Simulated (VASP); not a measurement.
**A VASP study of Te2Mo (BEEF-vdW): structure first, properties next**

How well does BEEF-vdW reproduce what experiment finds for Te2Mo? The cell is relaxed first, and properties follow on it. The steps: full relaxation (BEEF-vdW), second relaxation, density, ELF and potential (BEEF-vdW), bands along the symmetry lines (BEEF-vdW), density of states (BEEF-vdW), core-level energies (BEEF-vdW) and zone-centre phonons (BEEF-vdW). The start is a cell from a database of measured crystal structures.

Calculated with VASP 6.6.1; BEEF-vdW; plane waves and PAW (Te, Mo_sv).

Experimental background.

For MoTe2, 2H (bulk crystal, literature), “MBE growth of 2H-MoTe2 and 1T'-MoTe2 on 3D substrates” (2017, arxiv:1705.00651) quotes earlier work: lattice constant a 3.52085 Å [literature value quoted for comparison]; lattice constant c 13.9664 Å [literature value quoted for comparison].

For MoTe2, 2H (commercial single crystal, basal plane, 300 K), “Polarization analysis of first- and second-order Raman scattering from MoTe2 single crystal” (2016, arxiv:1612.06218) gives, by micro-Raman, 632.8 nm, backscattering: Raman mode (E2g^2 (low-frequency interlayer shear mode) at Gamma) 26.9 cm⁻¹ [linewidth close to the spectrometer resolution; Gaussian fit]; Raman mode (E1g at Gamma) 119.6 cm⁻¹ [seen only in the edge-plane configuration, unlike the basal-plane values of the other …]; Raman mode (A1g at Gamma) 173.3 cm⁻¹; Raman mode (E2g^1 at Gamma) 234 cm⁻¹.

Report form: the programs' logs are mostly left out.

## (1) The structure

Before any relaxation, the start is as follows. Symmetry: P6_3/mmc, No. 194, hexagonal system. Conventional cell: a = 3.518 Å, b = 3.518 Å, c = 13.974 Å, α = 90.00°, β = 90.00°, γ = 120.00°. Nearest to Te lie 3 Mo at 2.72 Å. Mo has 6 Te at 2.72 Å nearest. Farther neighbours and most contacts between anions are not listed.

Structure file:

```cif
data_structure
_symmetry_space_group_name_H-M 'P6_3/mmc'
_symmetry_Int_Tables_number 194
_cell_length_a 3.5182
_cell_length_b 3.5182
_cell_length_c 13.9736
_cell_angle_alpha 90.000
_cell_angle_beta 90.000
_cell_angle_gamma 120.000
_cell_volume 149.79
loop_
_atom_site_label
_atom_site_type_symbol
_atom_site_symmetry_multiplicity
_atom_site_Wyckoff_symbol
_atom_site_fract_x
_atom_site_fract_y
_atom_site_fract_z
_atom_site_occupancy
Te1 Te 4 f 0.66667 0.33333 0.37900 1
Mo1 Mo 2 c 0.66667 0.33333 0.75000 1
```

## (2) Full relaxation (BEEF-vdW)

Properties are meant for the cell that this level of theory prefers, so cell and atoms are relaxed first (ISIF = 3) until forces and stress are small; EDIFFG sets the threshold. BEEF-vdW is fitted to surface and molecular data. LUSE_VDW switches on a nonlocal correlation term for dispersion.

The input, INCAR:

```
SYSTEM = Te2Mo
PREC = Accurate
ENCUT = 400
EDIFF = 1E-06
NELM = 100
ISMEAR = -1
SIGMA = 0.05
LREAL = .FALSE.
ALGO = Normal
GGA = BF
LUSE_VDW = .TRUE.
ZAB_VDW = -1.8867
LASPH = .TRUE.
NBANDS = 32
LORBIT = 11
LWAVE = .FALSE.
LCHARG = .FALSE.
KPAR = 2
IBRION = 2
NSW = 60
ISIF = 3
EDIFFG = -0.01
```

The input, POSCAR:

```
Te2Mo
1.0
    3.5182000000      0.0000000000      0.0000000000
   -1.7591000000      3.0468505756      0.0000000000
    0.0000000000      0.0000000000     13.9736000000
Te Mo
4 2
Direct
    0.6666666667      0.3333333333      0.3790000000
    0.3333333333      0.6666666667      0.8790000000
    0.6666666667      0.3333333333      0.1210000000
    0.3333333333      0.6666666667      0.6210000000
    0.6666666667      0.3333333333      0.7500000000
    0.3333333333      0.6666666667      0.2500000000
```

The input, KPOINTS:

```
Automatic mesh
0
Gamma
6 6 2
0 0 0
```

Potentials, in the order of the species: Te and Mo_sv (PBE family, release 64).

Command:

```console
> mpirun -np 2 vasp_std
```

Elapsed: 17 min, on 2 MPI ranks of AMD EPYC 7R43, shared host; peak memory 1 GiB; 34 min of CPU time.

The gap is read on the k-mesh alone, so it is an upper bound where the band edges lie off the mesh. The PAW data sets were made with PBE, which is usual practice but a small mismatch for other functionals. The run keeps the 24 symmetry operations of its start, so it cannot find a distortion of lower symmetry.

The steps of the relaxation:

```
step  energy less that of the first step (eV)  largest force (eV/Å)  pressure (GPa)  volume (Å³)
   1                                   0.0000                0.3103            3.68       149.79
   2                                   0.0777                0.8988           -4.37       162.55
   3                                  -0.0578                0.2092            0.14       154.64
   4                                  -0.0578                0.1996            0.21       154.54
   5                                  -0.0645                0.1341            0.12       155.46
   6                                  -0.0675                0.0557            0.02       156.58
   7                                  -0.0723                0.0551           -0.05       157.27
   8                                  -0.0792                0.0517           -0.23       159.31
   9                                  -0.0793                0.0523           -0.26       159.61
  10                                  -0.0742                0.1726            0.99       158.38
  11                                  -0.0798                0.0027            0.03       159.33
```

```
conventional cell, symmetrised  before   after  change
                         a (Å)   3.518   3.564  +1.3 %
                         b (Å)   3.518   3.564  +1.3 %
                         c (Å)  13.974  14.483  +3.6 %
              volume (Å³/atom)   24.96   26.56  +6.4 %
```

The atoms that moved most (Å, as changes of fractional coordinates times the final cell):

```
atom     dx     dy      dz  length
 Te1  0.000  0.000  -0.051   0.051
 Te3  0.000  0.000   0.051   0.051
 Te2  0.000  0.000  -0.051   0.051
 Te4  0.000  0.000   0.051   0.051
```

Final coordinates:

```xyz
6
Lattice="3.5642 0.0000 0.0000 -1.7821 3.0867 0.0000 0.0000 0.0000 14.4826" Properties=species:S:1:pos:R:3 pbc="T T T"
Te    1.7821    1.0289    5.4375
Te    0.0000    2.0578   12.6788
Te    1.7821    1.0289    1.8038
Te    0.0000    2.0578    9.0451
Mo    1.7821    1.0289   10.8619
Mo    0.0000    2.0578    3.6206
```

A gap read on the k-mesh alone can miss the band edges.

Numbers from this step:

```yaml
electrons: 52
bands: 32
irreducible_k_points: 14
symmetry_operations: 24
free_energy_toten: -21.33 eV
fermi_energy: 7.562 eV
pressure: 0.02688 GPa
metallic: no
valence_top_at_k: 0.3333, 0.3333, 0
conduction_bottom_at_k: 0.1667, 0.1667, 0
least_direct_gap_at_k: 0.3333, 0.3333, 0
scf_cycles_over_all_ionic_steps: 114
gap_on_the_k_mesh: 0.9404 eV
least_direct_gap_on_the_k_mesh: 0.9891 eV
```

It ends with a largest force of 0.003 eV/Å and a pressure of 0.03 GPa. The volume lies +6.4 % from that of the database's start.

## (3) Second relaxation

A relaxation keeps the plane waves of the cell it began with, so it is repeated from the new cell, on a basis made for it.

INCAR is that of step 2.

The input, POSCAR:

```
Te2Mo
1.0
    3.5641940445      0.0000000000      0.0000000000
   -1.7820970223      3.0866825866      0.0000000000
    0.0000000000      0.0000000000     14.4825946787
Te Mo
4 2
Direct
    0.6666666667      0.3333333333      0.3754481399
    0.3333333333      0.6666666667      0.8754481399
    0.6666666667      0.3333333333      0.1245518601
    0.3333333333      0.6666666667      0.6245518601
    0.6666666667      0.3333333333      0.7500000000
    0.3333333333      0.6666666667      0.2500000000
```

KPOINTS is that of step 2.

Command:

```console
> mpirun -np 2 vasp_std
```

The job ended after 7.6 min (2 MPI ranks; peak memory 1 GiB).

Relaxation path:

```
step  energy less that of the first step (eV)  largest force (eV/Å)  pressure (GPa)  volume (Å³)
   1                                   0.0000                0.0036            0.07       159.33
   2                                   0.0000                0.0243           -0.06       159.60
   3                                   0.0000                0.0170           -0.01       159.50
   4                                  -0.0001                0.0134           -0.01       159.60
   5                                  -0.0001                0.0034           -0.03       159.83
   6                                  -0.0002                0.0009           -0.02       159.84
```

```
conventional cell, symmetrised  before   after  change
                         a (Å)   3.564   3.567  +0.1 %
                         b (Å)   3.564   3.567  +0.1 %
                         c (Å)  14.483  14.503  +0.1 %
              volume (Å³/atom)   26.56   26.64  +0.3 %
```

Final coordinates:

```
Te Mo
1.0
     3.56741    0.00000    0.00000
    -1.78370    3.08946    0.00000
     0.00000    0.00000   14.50318
Te Mo
4 2
Direct
  0.66667 0.33333 0.37519
  0.33333 0.66667 0.87519
  0.66667 0.33333 0.12481
  0.33333 0.66667 0.62481
  0.66667 0.33333 0.75000
  0.33333 0.66667 0.25000
```

Numbers from this step:

* free energy (TOTEN): -21.34 eV
* Fermi energy: 7.522 eV
* pressure: -0.01931 GPa
* valence top at k: 0, 0, 0
* SCF cycles over all ionic steps: 49
* gap on the k-mesh: 0.9473 eV
* least direct gap on the k-mesh: 0.984 eV

It ends with a largest force of 0.001 eV/Å and a pressure of -0.02 GPa.

## (4) Density, ELF and potential (BEEF-vdW)

The relaxed cell gets a fresh self-consistent run, on a basis set for its own volume, to fix the density and to check the remaining stress.

INCAR: that of step 3 with these lines changed.

```diff
@@ -16,7 +16,5 @@
 LWAVE = .FALSE.
-LCHARG = .FALSE.
-KPAR = 2
-IBRION = 2
-NSW = 60
-ISIF = 3
-EDIFFG = -0.01
+LCHARG = .TRUE.
+ISIF = 2
+LELF = .TRUE.
+LVHAR = .TRUE.
```

The input, POSCAR:

```
Te2Mo
1.0
    3.5674050606      0.0000000000      0.0000000000
   -1.7837025304      3.0894634081      0.0000000000
    0.0000000000      0.0000000000     14.5031800421
Te Mo
4 2
Direct
    0.6666666667      0.3333333333      0.3751880715
    0.3333333333      0.6666666667      0.8751880715
    0.6666666667      0.3333333333      0.1248119285
    0.3333333333      0.6666666667      0.6248119285
    0.6666666667      0.3333333333      0.7500000000
    0.3333333333      0.6666666667      0.2500000000
```

KPOINTS is that of step 3.

Command:

```console
> mpirun -np 2 vasp_std
```

Run time: 85 s. Hardware: 2 MPI ranks; peak memory 0.65 GiB.

Numbers from this step:

| Quantity | Value |
| --- | --- |
| SCF cycles | 15 |
| free energy (TOTEN) | -21.35 eV |
| pressure | -0.02572 GPa |
| gap on the k-mesh | 0.9472 eV |
| least direct gap on the k-mesh | 0.9839 eV |

Valence electrons inside each PAW sphere by angular momentum. Sphere charges, by row:

```
atom  s (e)  p (e)  d (e)  tot (e)
 Te1  1.376  1.968  0.059    3.403
 Te2  1.376  1.968  0.059    3.403
 Te3  1.376  1.968  0.059    3.403
 Te4  1.376  1.968  0.059    3.403
 Mo5  2.244  6.136  3.956    12.34
 Mo6  2.244  6.136  3.956    12.34
```

Electrostatic potential energy in the ac plane at fractional y = 0.333, with atoms of Te and Mo within 0.2 Å of it. With pseudopotentials it is smooth inside the atoms' cores, unlike the true potential.

Ten even steps from '0' (-86 eV) to '9' (4 eV), each cell a mean:
```
99999999999999
99999999999999
98888999999999
98889999999999
99999987656689
99999863222357
99999874323458
99999998777889
98888999999999
98889999999999
99999999999999
99999999999999
99999999999999
99999986544689
99999851000037
99999862000147
99999998777889
98889999999999
98889999999999
99999986544679
99999851000037
99999862000147
99999998777899
99999999999999
```
Columns run along a (3.6 Å; values clipped at the 3rd and 97th percentile), rows up along c (14.5 Å). Atoms in or near the plane, at fractional coordinates: Te at (0.67, 0.38), Te at (0.67, 0.12), Mo at (0.67, 0.75).

ELF in the ac plane at fractional y = 0.333, with atoms of Te and Mo within 0.2 Å of it. It is the smooth field of the valence electrons, not physical close to the nuclei.

Ten even steps from '_' (0.03) to '@' (0.93), each cell a mean:
```
::--====::..________________
##%%%%%%##++--..________::==
##%%%%%%%%##++--......::==**
##########**++--::::::--==**
==++**++==--::--==++++==----
..::----::::==##**++++##**--
::--==--::::--**##****##++::
++********==--::------::::==
##%%%%%%####++--::::::--==**
##%%%%%%%%##++::..__....--**
++######**==::__________..--
....::::..______......______
..______..--++##%%%%%%##**==
**::__..==##@@@@@@@@@@@@@@%%
##==::::**%%@@%%######%%%%%%
**==::--**##%%%%##****##%%%%
--::....--++**####****####**
....::::....::::::::::::::::
..........::--==========----
++::..::==**############%%##
##==::--**%%%%%%**++**##%%%%
##--..::++%%@@@@%%%%%%@@@@@@
++..____--##%%@@@@@@@@@@@@%%
__________..--++******++--::
```
Columns run along a (3.6 Å), rows up along c (14.5 Å). Atoms in or near the plane, at fractional coordinates: Te at (0.67, 0.38), Te at (0.67, 0.12), Mo at (0.67, 0.75).

Valence density in the ac plane at fractional y = 0.333, with atoms of Te and Mo within 0.2 Å of it. It is the smooth field of the valence electrons, not physical close to the nuclei.

Ten steps, logarithmic in the rise over the least value, from '_' (-0.2 e/Å³) to '@' (6.8 e/Å³), each cell a mean:
```
----------------------------
--======--------------------
==============------------==
============================
==============**######**++==
====----====**%%@@@@@@@@##++
====--======**%%@@@@@@%%##++
==============++++**++++====
================------======
============--------------==
----------------------------
----------------------------
----------------======------
----------====++++++++++====
==------====++==--..::==++++
====----====++====----==++++
============================
============================
============================
==============++++====++++==
====----====++==--__..==++++
==------====++++==--====++==
------------======++++======
----------------------------
```
Columns run along a (3.6 Å), rows up along c (14.5 Å). Atoms in or near the plane, at fractional coordinates: Te at (0.67, 0.38), Te at (0.67, 0.12), Mo at (0.67, 0.75).

In this run the pressure is -0.03 GPa, small enough to go on.

## (5) Bands along the symmetry lines (BEEF-vdW)

The mesh alone shows little of the dispersion and can miss band extrema, so KPOINTS_OPT adds a path through the symmetry points after the self-consistent cycle.

INCAR: that of step 4 with these lines changed.

```diff
@@ -13,8 +13,6 @@
 LASPH = .TRUE.
-NBANDS = 32
+NBANDS = 42
 LORBIT = 11
 LWAVE = .FALSE.
-LCHARG = .TRUE.
-ISIF = 2
-LELF = .TRUE.
-LVHAR = .TRUE.
+LCHARG = .FALSE.
+KPAR = 2
```

POSCAR is that of step 4.

KPOINTS is that of step 4.

The input, KPOINTS_OPT:

```
Line mode
16
Line-mode
Reciprocal
  0.00000000   0.00000000   0.00000000 GAMMA
  0.50000000   0.00000000   0.00000000 M

  0.50000000   0.00000000   0.00000000 M
  0.33333333   0.33333333   0.00000000 K

  0.33333333   0.33333333   0.00000000 K
  0.00000000   0.00000000   0.00000000 GAMMA

  0.00000000   0.00000000   0.00000000 GAMMA
  0.00000000   0.00000000   0.50000000 A

  0.00000000   0.00000000   0.50000000 A
  0.50000000   0.00000000   0.50000000 L

  0.50000000   0.00000000   0.50000000 L
  0.33333333   0.33333333   0.50000000 H

  0.33333333   0.33333333   0.50000000 H
  0.00000000   0.00000000   0.50000000 A

  0.50000000   0.00000000   0.50000000 L
  0.50000000   0.00000000   0.00000000 M

  0.33333333   0.33333333   0.00000000 K
  0.33333333   0.33333333   0.50000000 H
```

Command:

```console
> mpirun -np 2 vasp_std
```

The job ended after 5.3 min (2 MPI ranks; peak memory 1 GiB).

Spin-orbit coupling is off here; with elements this heavy it splits and shifts levels by tenths of an eV or more.

Numbers from this step:

```
SCF cycles                        : 14
bands                             : 42
pressure                          : -0.02540 GPa
least gap on mesh and path        : 0.8558 eV
least direct gap on mesh and path : 0.9839 eV
conduction bottom at k            : 0.2, 0.2, 0
```

The electronic bands at the labelled points (eV, zero at the valence-band top; v1 is the highest filled band, c1 the lowest empty one):

```
          point     v4     v3     v2     v1    c1    c2    c3    c4
              Γ  -0.92  -0.82  -0.49   0.00  2.85  2.85  2.93  2.93
0.47 of the way  -1.13  -0.86  -0.69  -0.68  1.30  1.79  1.90  1.99
              M  -0.81  -0.79  -0.50  -0.31  1.26  1.30  1.49  1.73
0.47 of the way  -1.76  -1.54  -0.36  -0.20  1.22  1.32  1.71  1.88
              K  -1.73  -1.73  -0.16   0.00  0.98  0.98  1.40  2.14
0.53 of the way  -0.98  -0.73  -0.63  -0.61  1.03  1.62  1.63  1.68
              Γ  -0.92  -0.82  -0.49   0.00  2.85  2.85  2.93  2.93
0.47 of the way  -0.93  -0.93  -0.30  -0.02  2.85  2.85  2.91  2.91
              A  -0.94  -0.94  -0.11  -0.11  2.88  2.88  2.88  2.88
0.47 of the way  -1.15  -1.15  -0.68  -0.68  1.51  1.51  2.08  2.08
              L  -0.79  -0.79  -0.41  -0.41  1.28  1.28  1.62  1.62
0.53 of the way  -1.72  -1.72  -0.26  -0.26  1.24  1.24  1.84  1.84
              H  -1.82  -1.82  -0.09  -0.09  0.99  0.99  1.74  1.74
0.47 of the way  -1.00  -1.00  -0.60  -0.60  1.14  1.14  1.65  1.65
              A  -0.94  -0.94  -0.11  -0.11  2.88  2.88  2.88  2.88
      jump to L  -0.79  -0.79  -0.41  -0.41  1.28  1.28  1.62  1.62
0.53 of the way  -0.81  -0.79  -0.47  -0.34  1.27  1.30  1.53  1.70
              M  -0.81  -0.79  -0.50  -0.31  1.26  1.30  1.49  1.73
      jump to K  -1.73  -1.73  -0.16   0.00  0.98  0.98  1.40  2.14
0.53 of the way  -1.78  -1.78  -0.14  -0.03  0.99  0.99  1.51  2.00
              H  -1.82  -1.82  -0.09  -0.09  0.99  0.99  1.74  1.74
```

Of the projections kept (Te, Mo), the largest for each band there; the rest of the weight can lie on other orbitals:

```
point       v4       v3       v2       v1       c1       c2       c3       c4
    Γ  Mo 0.78  Mo 0.90  Te 0.94  Mo 0.80  Te 0.71  Te 0.71  Te 0.73  Te 0.73
    M  Mo 0.70  Mo 0.79  Te 0.80  Te 0.76  Mo 0.95  Mo 0.93  Mo 0.94  Mo 0.93
    K  Te 0.54  Te 0.54  Mo 0.90  Mo 0.88  Mo 0.94  Mo 0.94  Mo 0.80  Mo 0.76
    Γ  Mo 0.78  Mo 0.90  Te 0.94  Mo 0.80  Te 0.71  Te 0.71  Te 0.73  Te 0.73
    A  Mo 0.77  Mo 0.77  Mo 0.71  Mo 0.71  Te 0.72  Te 0.72  Te 0.72  Te 0.72
    L  Mo 0.75  Mo 0.75  Te 0.77  Te 0.77  Mo 0.94  Mo 0.94  Mo 0.93  Mo 0.93
```

The path lowers the gap by 0.09 eV against the mesh alone, so a band edge lies off the mesh.

## (6) Density of states (BEEF-vdW)

Here the states are counted by energy and projected on the atoms. The mesh is finer than in the run before.

INCAR: that of step 5 with these lines changed.

```diff
@@ -5,3 +5,3 @@
 NELM = 100
-ISMEAR = -1
+ISMEAR = -5
 SIGMA = 0.05
@@ -18 +18,2 @@
 KPAR = 2
+NEDOS = 2001
```

POSCAR is that of step 5.

The input, KPOINTS:

```
Automatic mesh
0
Gamma
9 9 2
0 0 0
```

Command:

```console
> mpirun -np 2 vasp_std
```

Elapsed: 2.4 min, on 2 MPI ranks; peak memory 1.1 GiB.

This step gave:

| Item | Value |
| --- | --- |
| irreducible k-points | 24 |
| Fermi energy | 7.078 eV |
| pressure | -0.02671 GPa |
| conduction bottom at k | 0.2222, 0.2222, 0 |
| gap on the k-mesh | 0.9237 eV |
| least direct gap on the k-mesh | 0.9860 eV |

The density of states has structure finer than the step of the table below, so its rows give means over 0.5 eV, whole bins alone (the curve runs from -12.0 to 3.05 eV). Peaks (eV: height): total -4.33: 13.6, -1.58: 13.2, 1.31: 12.0, 1.66: 13.9; Mo d -1.58: 4.48, 1.31: 8.21, 1.62: 8.61, 2.20: 3.98; Te p -4.33: 4.25, -3.32: 2.37, -1.58: 3.74, -1.39: 3.19; Te s -10.70: 4.78, -10.43: 4.95; Te d -1.58: 0.127, -1.39: 0.132, 1.70: 0.234, 2.32: 0.230.

States under -12.0 eV and over 3.1 eV are left out. Density of states against energy, zero at the valence-band top; means over each step; values in states/eV/cell:

```
energy (eV)   total     Mo d     Te p     Te s     Te d
      -11.5    2.68   0.0218   0.0231     1.63   7.7e-4
      -11.0    4.53   0.0849   0.0393     2.88  0.00204
      -10.5    6.48    0.237   0.0389     4.32  0.00300
      -10.0   0.487   0.0269  0.00156    0.337   5.4e-5
       -9.5       0        0        0        0        0
       -9.0       0        0        0        0        0
       -8.5       0        0        0        0        0
       -8.0       0        0        0        0        0
       -7.5       0        0        0        0        0
       -7.0       0        0        0        0        0
       -6.5       0        0        0        0        0
       -6.0       0        0        0        0        0
       -5.5  0.0580  0.00398   0.0171   6.7e-4   1.4e-4
       -5.0    2.46    0.206    0.735   0.0290   0.0104
       -4.5    7.00    0.954     2.14   0.0750   0.0372
       -4.0    3.36    0.532     1.04   0.0614   0.0170
       -3.5    4.60    0.771     1.37    0.147   0.0328
       -3.0    5.50     1.09     1.65    0.149   0.0457
       -2.5    6.23     1.85     1.81   0.0732   0.0608
       -2.0    4.35     1.53     1.17   0.0426   0.0480
       -1.5    9.10     2.79     2.67    0.111   0.0846
       -1.0    5.58     2.00     1.40   0.0446   0.0701
       -0.5    6.87     3.15     1.50   0.0456   0.0493
        0.0    1.06    0.553    0.185  0.00972  0.00671
        0.5       0        0        0        0        0
        1.0    2.71     1.76    0.216   0.0295   0.0318
        1.5    9.34     5.91    0.991   0.0929    0.131
        2.0    5.82     2.89     1.08   0.0999    0.124
        2.5    5.20     2.16     1.23    0.111    0.140
```

The gap on this mesh is 0.92 eV, over the 0.86 eV of the band run, since this mesh misses a band edge. In the top eV of the valence band the largest shares in the PAW spheres are Mo d 45 % and Te p 22 %. The rest lies in smaller channels or between the spheres.

(Continued in part 2 of 2.)

[Lines on the potential files, build, host, timing and source positions are cut from VASP's logs without a mark.]

[Logs are printed without paths, hosts, clocks, repeated set-up lines and the standing remarks that a program may print on its own settings, such as how far it seeks lower states.]

[Hosts, paths, dates, database ids (printed as entryN), source tags and the programs' standing remarks are cut or masked in the printed files.]

[A measured line is paired with the nearest computed mode of its activity, which favours agreement.]

[In band tables of VASP the shares of atoms and orbitals are scaled to a sum of 1 inside the atoms' spheres.]
